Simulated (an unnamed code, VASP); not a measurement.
**MgH2 in two plane-wave programs**

Aim: how closely do two programs agree when they are given the same cell, functional and k mesh? The cell is taken from a series of runs on this material, whose earlier steps may have relaxed, scaled, displaced or heated it; both programs get it as it stands. Other levels of theory on this material are compared in a session of their own.

Main program and level: unnamed code; plane waves, with VASP 6.6.1 beside it; PBEsol.

### Step 1. Starting point

The structure is cubic, space group Fm-3m (No. 225). The conventional cell has a = 4.729 Å, b = 4.729 Å, c = 4.729 Å, α = 90.00°, β = 90.00°, γ = 90.00°. Nearest to Mg lie 8 H at 2.05 Å. Nearest to H lie 4 Mg at 2.05 Å. Farther neighbours are not listed.

Structure file:

```cif
data_structure
_symmetry_space_group_name_H-M 'Fm-3m'
_symmetry_Int_Tables_number 225
_cell_length_a 4.7290
_cell_length_b 4.7290
_cell_length_c 4.7290
_cell_angle_alpha 90.000
_cell_angle_beta 90.000
_cell_angle_gamma 90.000
_cell_volume 105.75
loop_
_atom_site_label
_atom_site_type_symbol
_atom_site_symmetry_multiplicity
_atom_site_Wyckoff_symbol
_atom_site_fract_x
_atom_site_fract_y
_atom_site_fract_z
_atom_site_occupancy
Mg1 Mg 4 a 0.00000 0.00000 0.00000 1
H1 H 8 c 0.25000 0.25000 0.75000 1
```

### Step 2. VASP: zone-centre phonons, PBEsol

Second derivatives magnify differences that forces hide, and they need a tight electronic threshold.

Lines of VASP's logs that name or quote its potential files are left out.

INCAR reads:

```
SYSTEM = MgH2
PREC = Accurate
ENCUT = 600
EDIFF = 1E-08
NELM = 120
ISMEAR = 1
SIGMA = 0.15
LREAL = .FALSE.
ALGO = Normal
GGA = PS
NBANDS = 8
LORBIT = 11
LWAVE = .FALSE.
LCHARG = .FALSE.
ISIF = 2
IBRION = 8
LASPH = .TRUE.
GGA_COMPAT = .FALSE.
KPAR = 2
```

POSCAR reads:

```
MgH2
1.0
    0.0000000000      2.3644772613      2.3644772613
    2.3644772613      0.0000000000      2.3644772613
    2.3644772613      2.3644772613      0.0000000000
Mg H
1 2
Direct
    0.0000000000      0.0000000000      0.0000000000
    0.7500000000      0.7500000000      0.7500000000
    0.2500000000      0.2500000000      0.2500000000
```

KPOINTS reads:

```
Automatic mesh
0
Gamma
16 16 16
0 0 0
```

Potentials, in the order of the species: Mg and H (PBE family, release 64).

Command:

```
$ mpirun -np 2 vasp_std
```

Numbers of over 12 decimals in the logs are rounded to 6 here.

What it wrote:

```text
[banner, memory and clock lines left out]
running    2 mpi-ranks, on    1 nodes
 distrk:  each k-point on    1 cores,    2 groups
 distr:  one band on    1 cores,    1 groups

 POSCAR found type information on POSCAR MgH
 POSCAR found :  2 types and       3 ions
|                                                                             |
|               ----> ADVICE to this user running VASP <----                  |
|                                                                             |
|     You enforced a specific xc type in the INCAR file but a different       |
|     [... a line on the potential file left out ...]
|     I HOPE YOU KNOW WHAT YOU ARE DOING!                                     |
|                                                                             |

 LDA part: xc-table for (Slater+PW92), standard interpolation
 POSCAR, INCAR and KPOINTS ok, starting setup
 FFT: planning ... GRIDC
 FFT: planning ... GRID_SOFT
 FFT: planning ... GRID
 WAVECAR not read
 entering main loop
       N       E                     dE             d eps       ncg     rms          rms(c)
DAV:   1    -0.338412109700E+01   -0.33841E+01   -0.19217E+03  2400   0.425E+02
DAV:   2    -0.910697896985E+01   -0.57229E+01   -0.52245E+01  2968   0.392E+01
DAV:   3    -0.921091941342E+01   -0.10394E+00   -0.10392E+00  3064   0.654E+00
DAV:   4    -0.921103049930E+01   -0.11109E-03   -0.11109E-03  3440   0.183E-01
DAV:   5    -0.921103066310E+01   -0.16380E-06   -0.16379E-06  3144   0.443E-03    0.437E+00
DAV:   6    -0.875285944396E+01    0.45817E+00   -0.34027E-01  2480   0.240E+00    0.216E+00
DAV:   7    -0.859954256281E+01    0.15332E+00   -0.39506E-01  2728   0.281E+00    0.359E-01
DAV:   8    -0.860102663088E+01   -0.14841E-02   -0.49569E-03  2688   0.405E-01    0.102E-01
DAV:   9    -0.860072355167E+01    0.30308E-03   -0.65925E-04  3104   0.109E-01    0.113E-02
DAV:  10    -0.860072723327E+01   -0.36816E-05   -0.15052E-05  3080   0.268E-02    0.906E-03
DAV:  11    -0.860072750680E+01   -0.27353E-06   -0.11813E-06  3152   0.442E-03    0.130E-03
DAV:  12    -0.860072746766E+01    0.39142E-07   -0.66305E-08  2936   0.129E-03    0.278E-04
DAV:  13    -0.860072745835E+01    0.93055E-08   -0.21171E-09  1936   0.244E-04
   1 F= -.86007275E+01 E0= -.86007265E+01  d E =-.301740E-05
 Linear response reoptimize wavefunctions to high precision
DAV:   1    -0.860072745871E+01   -0.35939E-09   -0.48187E-11  2488   0.490E-05
DAV:   2    -0.860072745871E+01   -0.14211E-12   -0.13035E-12  1600   0.609E-06
 Linear response DOF=           2
 Linear response progress:
  Degree of freedom:   1/  2
       N       E                     dE             d eps       ncg     rms          rms(c)
RMM:   1    -0.144002957472E-02   -0.14400E-02   -0.12789E-03 10825   0.233E-01
RMM:   2    -0.145143367891E-02   -0.11404E-04   -0.23677E-05  8619   0.266E-02    0.209E-02
RMM:   3    -0.143597235017E-02    0.15461E-04   -0.18032E-06  9005   0.943E-03    0.128E-02
RMM:   4    -0.142421803543E-02    0.11754E-04   -0.35730E-06  8732   0.130E-02    0.127E-03
RMM:   5    -0.142080166510E-02    0.34164E-05   -0.51688E-08  9067   0.167E-03    0.105E-04
RMM:   6    -0.142067060680E-02    0.13106E-06   -0.40088E-10  9161   0.120E-04    0.633E-05
RMM:   7    -0.142075074160E-02   -0.80135E-07   -0.72618E-11  9285   0.493E-05    0.317E-06
RMM:   8    -0.142075077092E-02   -0.29330E-10   -0.46522E-12  9235   0.339E-06    0.144E-06
 first order change of Fermi-energy  -0.32266E-04
 force on displaced ion       1 direction 1 :  -3.450   0.000   0.000
 Linear response progress:
  Degree of freedom:   2/  2
       N       E                     dE             d eps       ncg     rms          rms(c)
RMM:   1    -0.174204603304E-01   -0.17420E-01   -0.75730E-03 19396   0.543E-01
RMM:   2    -0.166561536796E-01    0.76431E-03   -0.21842E-04 15839   0.915E-02    0.974E-02
RMM:   3    -0.170359302896E-01   -0.37978E-03   -0.30586E-05 15434   0.306E-02    0.557E-02
RMM:   4    -0.178825813349E-01   -0.84665E-03   -0.54239E-05 14849   0.397E-02    0.214E-03
RMM:   5    -0.178899352393E-01   -0.73539E-05   -0.74618E-07 16551   0.537E-03    0.313E-04
RMM:   6    -0.178906181467E-01   -0.68291E-06   -0.41668E-09 16856   0.450E-04    0.118E-04
RMM:   7    -0.178905438277E-01    0.74319E-07   -0.26172E-10 17174   0.159E-04    0.157E-05
RMM:   8    -0.178903974521E-01    0.14638E-06   -0.97380E-12 17428   0.170E-05    0.476E-06
RMM:   9    -0.178903972179E-01    0.23418E-09   -0.24959E-11 17107   0.871E-06    0.333E-07
 first order change of Fermi-energy  -0.11040E-04
 force on displaced ion       2 direction 1 :  -3.202   0.000   0.000
 Linear response finished
```

From OUTCAR (step 2):

```text
ion  position               nearest neighbor table
   1  0.000  0.000  0.000-   2 2.05   2 2.05   2 2.05   2 2.05   3 2.05   3 2.05   3 2.05   3 2.05

  LATTYP: Found a face centered cubic cell.
 ALAT       =     4.7289545226

 Subroutine GETGRP returns: Found 48 space group operations
 (whereof 48 operations were pure point group operations)

The static configuration has the point symmetry O_h .

 Found    145 irreducible k-points:

   k-points           NKPTS =    145   k-points in BZ     NKDIM =    145   number of bands    NBANDS=      8

   dimension x,y,z NGX =    28 NGY =   28 NGZ =   28
   dimension x,y,z NGXF=    56 NGYF=   56 NGZF=   56

   ENCUT  =  600.0 eV  44.10 Ry    6.64 a.u.   6.68  6.68  6.68*2*pi/ulx,y,z

   NELECT =       4.0000    total number of electrons

 k-points in reciprocal lattice and weights: Automatic mesh
   0.00000000  0.00000000  0.00000000       0.000
   0.06250000  0.00000000  0.00000000       0.002
   0.12500000  0.00000000  0.00000000       0.002
   0.18750000  0.00000000  0.00000000       0.002
   0.25000000  0.00000000  0.00000000       0.002
   0.31250000  0.00000000  0.00000000       0.002
   0.37500000  0.00000000  0.00000000       0.002
   0.43750000  0.00000000  0.00000000       0.002
   0.50000000  0.00000000  0.00000000       0.001
[...]
-0.31250000  0.50000000  0.18750000       0.003
  -0.25000000  0.50000000  0.25000000       0.001

 average (electrostatic) potential at core
       1 -38.9035       2 -32.9654       3 -32.9654

  Total       -0.0553864     -0.0553864     -0.0553864      0.0000000      0.0000000     -0.0000000
  in kB       -3.3564363     -3.3564363     -3.3564363      0.0000000      0.0000000     -0.0000000
  external PRESSURE =      -3.3564363 kB  Pullay stress =       0.0000000 kB

  energy-cutoff  :      600.00
  volume of cell :       26.44
      direct lattice vectors                 reciprocal lattice vectors
     0.000000000  2.364477261  2.364477261    -0.211463230  0.211463230  0.211463230
     2.364477261  0.000000000  2.364477261     0.211463230 -0.211463230  0.211463230
     2.364477261  2.364477261  0.000000000     0.211463230  0.211463230 -0.211463230

 POSITION                                       TOTAL-FORCE (eV/Angst)
 -----------------------------------------------------------------------------------
      0.00000      0.00000      0.00000        -0.000000     -0.000000     -0.000000
      3.54672      3.54672      3.54672        -0.000000     -0.000000     -0.000000
      1.18224      1.18224      1.18224         0.000000      0.000000      0.000000
 -----------------------------------------------------------------------------------
    total drift:                                0.000000      0.000000      0.000000

 Eigenvectors and eigenvalues of the dynamical matrix
 ----------------------------------------------------

   1 f  =   33.815538 THz   212.469290 2PiTHz 1127.964927 cm-1   139.849764 meV
             X         Y         Z           dx          dy          dz
      0.000000  0.000000  0.000000     0.000000    0.000000    0.000000
      3.546716  3.546716  3.546716     0.017972   -0.222925   -0.670807
      1.182239  1.182239  1.182239    -0.017972    0.222925    0.670807

   2 f  =   33.815538 THz   212.469290 2PiTHz 1127.964927 cm-1   139.849764 meV
             X         Y         Z           dx          dy          dz
      0.000000  0.000000  0.000000     0.000000    0.000000   -0.000000
      3.546716  3.546716  3.546716     0.053904   -0.668637    0.223648
      1.182239  1.182239  1.182239    -0.053904    0.668637   -0.223648

   3 f  =   33.815538 THz   212.469290 2PiTHz 1127.964927 cm-1   139.849764 meV
             X         Y         Z           dx          dy          dz
      0.000000  0.000000  0.000000    -0.000000   -0.000000    0.000000
      3.546716  3.546716  3.546716     0.704820    0.056821   -0.000000
      1.182239  1.182239  1.182239    -0.704820   -0.056821    0.000000

   4 f  =   21.361669 THz   134.219324 2PiTHz  712.548577 cm-1    88.344724 meV
             X         Y         Z           dx          dy          dz
      0.000000  0.000000  0.000000    -0.084180    0.056350   -0.256455
      3.546716  3.546716  3.546716     0.207504   -0.138904    0.632165
      1.182239  1.182239  1.182239     0.207504   -0.138904    0.632165

   5 f  =   21.361669 THz   134.219324 2PiTHz  712.548577 cm-1    88.344724 meV
             X         Y         Z           dx          dy          dz
      0.000000  0.000000  0.000000     0.252289   -0.057278   -0.095398
      3.546716  3.546716  3.546716    -0.621893    0.141191    0.235156
      1.182239  1.182239  1.182239    -0.621893    0.141191    0.235156

   6 f  =   21.361669 THz   134.219324 2PiTHz  712.548577 cm-1    88.344724 meV
             X         Y         Z           dx          dy          dz
      0.000000  0.000000  0.000000    -0.072768   -0.263770   -0.034072
      3.546716  3.546716  3.546716     0.179375    0.650196    0.083987
      1.182239  1.182239  1.182239     0.179375    0.650196    0.083987

   7 f/i=    0.000008 THz     0.000048 2PiTHz    0.000256 cm-1     0.000032 meV
             X         Y         Z           dx          dy          dz
      0.000000  0.000000  0.000000    -0.076321   -0.073491    0.955376
      3.546716  3.546716  3.546716    -0.015481   -0.014907    0.193788
      1.182239  1.182239  1.182239    -0.015481   -0.014907    0.193788

   8 f/i=    0.000008 THz     0.000048 2PiTHz    0.000256 cm-1     0.000032 meV
             X         Y         Z           dx          dy          dz
      0.000000  0.000000  0.000000     0.670665   -0.688605    0.000606
      3.546716  3.546716  3.546716     0.136037   -0.139676    0.000123
      1.182239  1.182239  1.182239     0.136037   -0.139676    0.000123

   9 f/i=    0.000008 THz     0.000048 2PiTHz    0.000256 cm-1     0.000032 meV
             X         Y         Z           dx          dy          dz
      0.000000  0.000000  0.000000     0.684363    0.666627    0.105950
      3.546716  3.546716  3.546716     0.138816    0.135218    0.021491
      1.182239  1.182239  1.182239     0.138816    0.135218    0.021491

 ELASTIC MODULI CONTR FROM IONIC RELAXATION (kBar)
 Direction    XX          YY          ZZ          XY          YZ          ZX
 --------------------------------------------------------------------------------
 XX          -0.0000     -0.0000     -0.0000      0.0000     -0.0000      0.0000
 YY          -0.0000     -0.0000     -0.0000      0.0000     -0.0000      0.0000
 ZZ           0.0000     -0.0000     -0.0000      0.0000      0.0000      0.0000
 XY          -0.0000      0.0000      0.0000    -39.0946     -0.0000     -0.0000
 YZ          -0.0000     -0.0000     -0.0000      0.0000    -39.0946      0.0000
 ZX           0.0000      0.0000      0.0000     -0.0000      0.0000    -39.0946
 --------------------------------------------------------------------------------
```

[end of part 1 of 2]

[Lines on the potential files, build, host, timing and source positions are cut from VASP's logs without a mark.]

[Logs are printed without paths, hosts, clocks, repeated set-up lines and the standing remarks that a program may print on its own settings, such as how far it seeks lower states.]

[Hosts, paths, dates, database ids (printed as entryN), source tags and the programs' standing remarks are cut or masked in the printed files.]

[VASP runs that did not converge can be left out without a line of their own.]
